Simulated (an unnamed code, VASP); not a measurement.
# BiClO: VASP beside the unnamed code

Aim: how closely do two programs agree when they are given the same cell, functional and k mesh? The cell is taken from a series of runs on this material, whose earlier steps may have relaxed, scaled, displaced or heated it; both programs get it as it stands.

Program: the unnamed code. Level of theory: plane waves, with VASP 6.6.1 beside it; r2SCAN with rVV10. Results are calculated unless marked as measured.

### 1. The structure

Symmetry: P4/nmm, No. 129, tetragonal system. Conventional cell: a = 3.886 Å, b = 3.886 Å, c = 7.349 Å, α = 90.00°, β = 90.00°, γ = 90.00°. Nearest to Bi lie 4 O at 2.31 Å and 4 Cl at 3.06 Å. Cl has 4 Bi at 3.06 Å nearest. Nearest to O lie 4 Bi at 2.31 Å. Farther neighbours and most contacts between anions are not listed.

### 2. VASP: relaxation of cell and atoms, r2SCAN with rVV10

The relaxed volume is the usual yardstick between codes: in a stiff, nearly cubic crystal its relative difference is about their pressure difference at one cell divided by the bulk modulus.

Lines of VASP's logs that name or quote its potential files are left out.

Contents of INCAR:

```
SYSTEM = BiClO
PREC = Accurate
ENCUT = 660
EDIFF = 1E-07
NELM = 120
ISMEAR = -1
SIGMA = 0.05
LREAL = .FALSE.
ALGO = Normal
METAGGA = R2SCAN
LUSE_VDW = .TRUE.
IVDW_NL = 2
BPARAM = 11.95
CPARAM = 0.0093
LASPH = .TRUE.
NBANDS = 34
LORBIT = 11
LWAVE = .FALSE.
LCHARG = .FALSE.
ISIF = 3
IBRION = 2
NSW = 80
EDIFFG = -0.005
GGA_COMPAT = .FALSE.
NELMIN = 4
EFERMI = MIDGAP
LMIXTAU = .TRUE.
KPAR = 2
```

Contents of POSCAR:

```
BiClO
1.0
    3.8855100000      0.0000000000      0.0000000000
    0.0000000000      3.8855100000      0.0000000000
    0.0000000000      0.0000000000      7.3489000000
Bi Cl O
2 2 2
Direct
    0.5000000000      0.0000000000      0.3290399924
    0.0000000000      0.5000000000      0.6709600076
    0.0000000000      0.5000000000      0.1471999891
    0.5000000000      0.0000000000      0.8528000109
    0.0000000000      0.0000000000      0.5000000000
    0.5000000000      0.5000000000      0.5000000000
```

Contents of KPOINTS:

```
Automatic mesh
0
Gamma
7 7 4
0 0 0
```

Potentials, in the order of the species: Bi_d, Cl and O (PBE family, release 64).

Started as:

```sh
mpirun -np 2 vasp_std
```

Numbers of over 12 decimals in the logs are rounded to 6 here.

Output:

```text
[banner, memory and clock lines left out]
running    2 mpi-ranks, on    1 nodes
 distrk:  each k-point on    1 cores,    2 groups
 distr:  one band on    1 cores,    1 groups

 POSCAR found type information on POSCAR BiClO
 POSCAR found :  3 types and       6 ions
|                                                                             |
|               ----> ADVICE to this user running VASP <----                  |
|                                                                             |
|     You have switched on vdW-DFT.                                           |
|     This routine was written and supplied by Jiri Klimes. We recommend      |
|     that you carefully read and cite the following publications:            |
|       J. Klimes, D.R. Bowler, A. Michelides                                 |
|          J. Phys.: Cond Matt. 22 022201 (2010)                              |
|       J. Klimes, D.R. Bowler, A. Michelides                                 |
|          Phys. Rev. B. 83, 195131 (2011)                                    |
|     and references therein.                                                 |
|                                                                             |

|                                                                             |
|               ----> ADVICE to this user running VASP <----                  |
|                                                                             |
|     You enforced a specific xc type in the INCAR file but a different       |
|     [... a line on the potential file left out ...]
|     I HOPE YOU KNOW WHAT YOU ARE DOING!                                     |
|                                                                             |

 LDA part: xc-table for (None), standard interpolation
 POSCAR, INCAR and KPOINTS ok, starting setup
 FFT: planning ... GRIDC
 FFT: planning ... GRID_SOFT
 FFT: planning ... GRID
 WAVECAR not read
 entering main loop
       N       E                     dE             d eps       ncg     rms          rms(c)
Total rVV10 correction in eV:      1.2842256    58.7470356
Total rVV10 correction in eV:      1.2842256    58.7470356
DAV:   1     0.625551823656E+03    0.62555E+03   -0.33095E+04  2040   0.228E+03
DAV:   2    -0.395753202909E+02   -0.66513E+03   -0.64941E+03  2072   0.583E+02
DAV:   3    -0.159959041221E+03   -0.12038E+03   -0.11733E+03  2518   0.230E+02
DAV:   4    -0.166857742798E+03   -0.68987E+01   -0.68340E+01  2318   0.562E+01
DAV:   5    -0.167113015107E+03   -0.25527E+00   -0.25483E+00  2744   0.114E+01    0.116E+01
Total rVV10 correction in eV:      1.3378424    58.7470361
Total rVV10 correction in eV:      1.3378424    58.7470361
DAV:   6    -0.154706403729E+03    0.12407E+02   -0.13416E+01  2710   0.522E+01    0.536E+00
Total rVV10 correction in eV:      1.3461743    58.7470360
Total rVV10 correction in eV:      1.3461743    58.7470360
DAV:   7    -0.147572340041E+03    0.71341E+01   -0.40464E+00  2050   0.108E+01    0.336E+00
Total rVV10 correction in eV:      1.3644222    58.7470360
Total rVV10 correction in eV:      1.3644222    58.7470360
DAV:   8    -0.148783296820E+03   -0.12110E+01   -0.88250E-01  2220   0.849E+00    0.171E+00
Total rVV10 correction in eV:      1.3747447    58.7470360
Total rVV10 correction in eV:      1.3747447    58.7470360
DAV:   9    -0.147545570083E+03    0.12377E+01   -0.10918E+00  2042   0.827E+00    0.101E+00
Total rVV10 correction in eV:      1.3835476    58.7470360
Total rVV10 correction in eV:      1.3835476    58.7470360
DAV:  10    -0.148063816041E+03   -0.51825E+00   -0.34759E-01  2054   0.449E+00    0.440E-01
Total rVV10 correction in eV:      1.3842734    58.7470360
Total rVV10 correction in eV:      1.3842734    58.7470360
DAV:  11    -0.148098322826E+03   -0.34507E-01   -0.58455E-02  2124   0.175E+00    0.368E-01
Total rVV10 correction in eV:      1.3851962    58.7470360
Total rVV10 correction in eV:      1.3851962    58.7470360
DAV:  12    -0.148050326468E+03    0.47996E-01   -0.53042E-02  2044   0.191E+00    0.101E-01
Total rVV10 correction in eV:      1.3848981    58.7470360
Total rVV10 correction in eV:      1.3848981    58.7470360
DAV:  13    -0.148104996203E+03   -0.54670E-01   -0.22416E-02  2044   0.124E+00    0.888E-02
Total rVV10 correction in eV:      1.3851066    58.7470360
Total rVV10 correction in eV:      1.3851066    58.7470360
DAV:  14    -0.148109540139E+03   -0.45439E-02   -0.23631E-03  2188   0.465E-01    0.854E-02
Total rVV10 correction in eV:      1.3855552    58.7470360
Total rVV10 correction in eV:      1.3855552    58.7470360
DAV:  15    -0.148107474180E+03    0.20660E-02   -0.28140E-03  2352   0.470E-01    0.510E-02
[...]
DAV:   7    -0.148113049900E+03   -0.11930E-06   -0.12667E-07  1262   0.264E-03    0.633E-04
Total rVV10 correction in eV:      1.3889726    58.7470360
Total rVV10 correction in eV:      1.3889726    58.7470360
DAV:   8    -0.148113049875E+03    0.25067E-07   -0.33744E-08  1026   0.171E-03
Total rVV10 correction in eV:      1.3889717    58.7470360
Total rVV10 correction in eV:      1.3889717    58.7470360
Total rVV10 correction in eV:      1.3889723    58.7470360
Total rVV10 correction in eV:      1.3889723    58.7470360
   9 F= -.14811305E+03 E0= -.14811305E+03  d E =-.345494E-04
[...]
10 F= -.14811306E+03 E0= -.14811306E+03  d E =-.146828E-04
[...]
11 F= -.14811307E+03 E0= -.14811307E+03  d E =-.194073E-04
[...]
12 F= -.14811308E+03 E0= -.14811308E+03  d E =-.150068E-04
 trial-energy change:   -0.000015  1 .order   -0.000015   -0.000019   -0.000011
 step:   1.6267(harm=  1.6267)  dis= 0.00148  next Energy=  -148.113091 (dE=-0.219E-04)
 bond charge predicted
       N       E                     dE             d eps       ncg     rms          rms(c)
Total rVV10 correction in eV:      1.3898557    58.7470360
Total rVV10 correction in eV:      1.3898557    58.7470360
DAV:   1    -0.148113152317E+03   -0.68052E-04   -0.16512E-02  2554   0.790E-01    0.663E-02
Total rVV10 correction in eV:      1.3901014    58.7470360
Total rVV10 correction in eV:      1.3901014    58.7470360
DAV:   2    -0.148113103503E+03    0.48814E-04   -0.39739E-04  2340   0.182E-01    0.285E-02
Total rVV10 correction in eV:      1.3902127    58.7470360
Total rVV10 correction in eV:      1.3902127    58.7470360
DAV:   3    -0.148113091677E+03    0.11826E-04   -0.73007E-05  2428   0.929E-02    0.111E-02
Total rVV10 correction in eV:      1.3902312    58.7470360
Total rVV10 correction in eV:      1.3902312    58.7470360
DAV:   4    -0.148113088602E+03    0.30751E-05   -0.20390E-05  2416   0.453E-02    0.454E-03
Total rVV10 correction in eV:      1.3902481    58.7470360
Total rVV10 correction in eV:      1.3902481    58.7470360
DAV:   5    -0.148113091033E+03   -0.24311E-05   -0.80444E-06  2044   0.264E-02    0.252E-03
Total rVV10 correction in eV:      1.3902457    58.7470360
Total rVV10 correction in eV:      1.3902457    58.7470360
DAV:   6    -0.148113090802E+03    0.23156E-06   -0.28283E-06  2044   0.143E-02    0.138E-03
Total rVV10 correction in eV:      1.3902519    58.7470360
Total rVV10 correction in eV:      1.3902519    58.7470360
DAV:   7    -0.148113091513E+03   -0.71107E-06   -0.94852E-07  2060   0.842E-03    0.457E-04
Total rVV10 correction in eV:      1.3902536    58.7470360
Total rVV10 correction in eV:      1.3902536    58.7470360
DAV:   8    -0.148113091538E+03   -0.24935E-07   -0.14013E-07  1326   0.311E-03
Total rVV10 correction in eV:      1.3902568    58.7470360
Total rVV10 correction in eV:      1.3902568    58.7470360
Total rVV10 correction in eV:      1.3902547    58.7470360
Total rVV10 correction in eV:      1.3902547    58.7470360
  13 F= -.14811309E+03 E0= -.14811309E+03  d E =-.222552E-04
 curvature:  -2.42 expect dE=-0.302E-05 dE for cont linesearch -0.253E-07
 trial: gam=-0.12409 g(F)=  0.678E-06 g(S)=  0.569E-06 ort = 0.913E-06 (trialstep = 0.895E+00)
 search vector abs. value=  0.225E-05
 reached required accuracy - stopping structural energy minimisation
```

OUTCAR, selected parts (step 2):

```text
ion  position               nearest neighbor table
   1  0.500  0.000  0.329-   5 2.31   6 2.31   6 2.31   5 2.31   3 3.06   3 3.06   3 3.06   3 3.06
                             2 3.72   2 3.72   2 3.72   2 3.72
   2  0.000  0.500  0.671-   5 2.31   6 2.31   5 2.31   6 2.31   4 3.06   4 3.06   4 3.06   4 3.06
                             1 3.72   1 3.72   1 3.72   1 3.72
   3  0.000  0.500  0.147-   1 3.06   1 3.06   1 3.06   1 3.06
   4  0.500  0.000  0.853-   2 3.06   2 3.06   2 3.06   2 3.06
   5  0.000  0.000  0.500-   1 2.31   2 2.31   2 2.31   1 2.31
   6  0.500  0.500  0.500-   1 2.31   2 2.31   1 2.31   2 2.31

  LATTYP: Found a simple tetragonal cell.
 ALAT       =     3.8855100000
 C/A-ratio  =     1.8913604649

 Subroutine GETGRP returns: Found 16 space group operations
 (whereof  8 operations were pure point group operations)

The static configuration has the point symmetry D_2d.
 The point group associated with its full space group is D_4h.

 Found     30 irreducible k-points:

   k-points           NKPTS =     30   k-points in BZ     NKDIM =     30   number of bands    NBANDS=     34

   dimension x,y,z NGX =    36 NGY =   36 NGZ =   64
   dimension x,y,z NGXF=    72 NGYF=   72 NGZF=  128

   ENCUT  =  660.0 eV  48.51 Ry    6.96 a.u.   8.14  8.14 15.39*2*pi/ulx,y,z

   NELECT =      56.0000    total number of electrons

 k-points in reciprocal lattice and weights: Automatic mesh
   0.00000000  0.00000000  0.00000000       0.005
   0.14285714  0.00000000  0.00000000       0.020
   0.28571429  0.00000000  0.00000000       0.020
   0.42857143  0.00000000  0.00000000       0.020
   0.14285714  0.14285714  0.00000000       0.020
   0.28571429  0.14285714  0.00000000       0.041
   0.42857143  0.14285714  0.00000000       0.041
   0.28571429  0.28571429  0.00000000       0.020
   0.42857143  0.28571429  0.00000000       0.041
[...]
0.42857143  0.28571429  0.50000000       0.041
   0.42857143  0.42857143  0.50000000       0.020

 average (electrostatic) potential at core
       1-111.9274       2-111.9274       3 -92.3322       4 -92.3322       5 -72.9957
       6 -72.9957

 E-fermi :   5.9340

 k-point     1 :       0.0000    0.0000    0.0000
  band No.  band energies     occupation
    ...
     24       2.8984      2.00000
     25       3.2872      2.00000
     26       3.2872      2.00000
     27       3.4467      2.00000
     28       3.6681      2.00000
     29       7.9562      0.00000
     30       8.6217      0.00000
     31      10.2748      0.00000
     32      10.2748      0.00000
     33      12.2293      0.00000
    ...

 k-point     2 :       0.1429    0.0000    0.0000
  band No.  band energies     occupation
    ...
     24       2.9511      2.00000
     25       3.2677      2.00000
     26       3.6715      2.00000
     27       3.7166      2.00000
     28       3.8371      2.00000
     29       8.5143      0.00000
     30       8.9624      0.00000
     31       9.9465      0.00000
     32      10.1399      0.00000
     33      11.3706      0.00000
    ...

 k-point     3 :       0.2857    0.0000    0.0000
  band No.  band energies     occupation
    ...
     24       3.0883      2.00000
     25       3.3084      2.00000
     26       3.8159      2.00000
     27       4.1401      2.00000
     28       4.1796      2.00000
     29       9.3367      0.00000
     30       9.7975      0.00000
     31       9.8543      0.00000
     32       9.9177      0.00000
     33      10.4115      0.00000
    ...

  Total       -0.0018961     -0.0018961     -0.0079765      0.0000000      0.0000000      0.0000000
  in kB       -0.0272305     -0.0272305     -0.1145541      0.0000000      0.0000000      0.0000000
  external PRESSURE =      -0.0563384 kB  Pullay stress =       0.0000000 kB

  energy-cutoff  :      660.00
  volume of cell :      111.56
      direct lattice vectors                 reciprocal lattice vectors
     3.892307450  0.000000000  0.000000000     0.256917012  0.000000000  0.000000000
     0.000000000  3.892307450 -0.000000000     0.000000000  0.256917012  0.000000000
     0.000000000 -0.000000000  7.363690767     0.000000000  0.000000000  0.135801466

 POSITION                                       TOTAL-FORCE (eV/Angst)
 -----------------------------------------------------------------------------------
      1.94615     -0.00000      2.42362         0.000000     -0.000000      0.002647
      0.00000      1.94615      4.94007        -0.000000      0.000000     -0.002647
      0.00000      1.94615      1.09360        -0.000000      0.000000     -0.000139
      1.94615     -0.00000      6.27009        -0.000000     -0.000000      0.000139
      0.00000     -0.00000      3.68185        -0.000000     -0.000000      0.000000
      1.94615      1.94615      3.68185        -0.000000      0.000000      0.000000
 -----------------------------------------------------------------------------------
    total drift:                                0.000000     -0.000000      0.000000

  FREE ENERGIE OF THE ION-ELECTRON SYSTEM (eV)
  ---------------------------------------------------
  free  energy   TOTEN  =      -148.1130915378 eV

  energy  without entropy=     -148.1130915378  energy(sigma->0) =     -148.11309154

 reached required accuracy - stopping structural energy minimisation

 total charge
# of ion       s       p       d       tot
------------------------------------------
    1        1.624   0.800  10.007  12.431
    2        1.624   0.800  10.007  12.431
    3        1.609   3.554   0.000   5.163
    4        1.609   3.554   0.000   5.163
    5        1.574   3.449   0.000   5.024
    6        1.574   3.449   0.000   5.024
--------------------------------------------------
tot          9.614  15.607  20.015  45.236

[... 3 further parts left out ...]
```

The run keeps the 16 symmetry operations of its start, so it cannot find a distortion of lower symmetry.

(Part 1 of 2 ends here.)

[Lines on the potential files, build, host, timing and source positions are cut from VASP's logs without a mark.]

[Logs are printed without paths, hosts, clocks, repeated set-up lines and the standing remarks that a program may print on its own settings, such as how far it seeks lower states.]

[Hosts, paths, dates, database ids (printed as entryN), source tags and the programs' standing remarks are cut or masked in the printed files.]

[VASP runs that did not converge can be left out without a line of their own.]
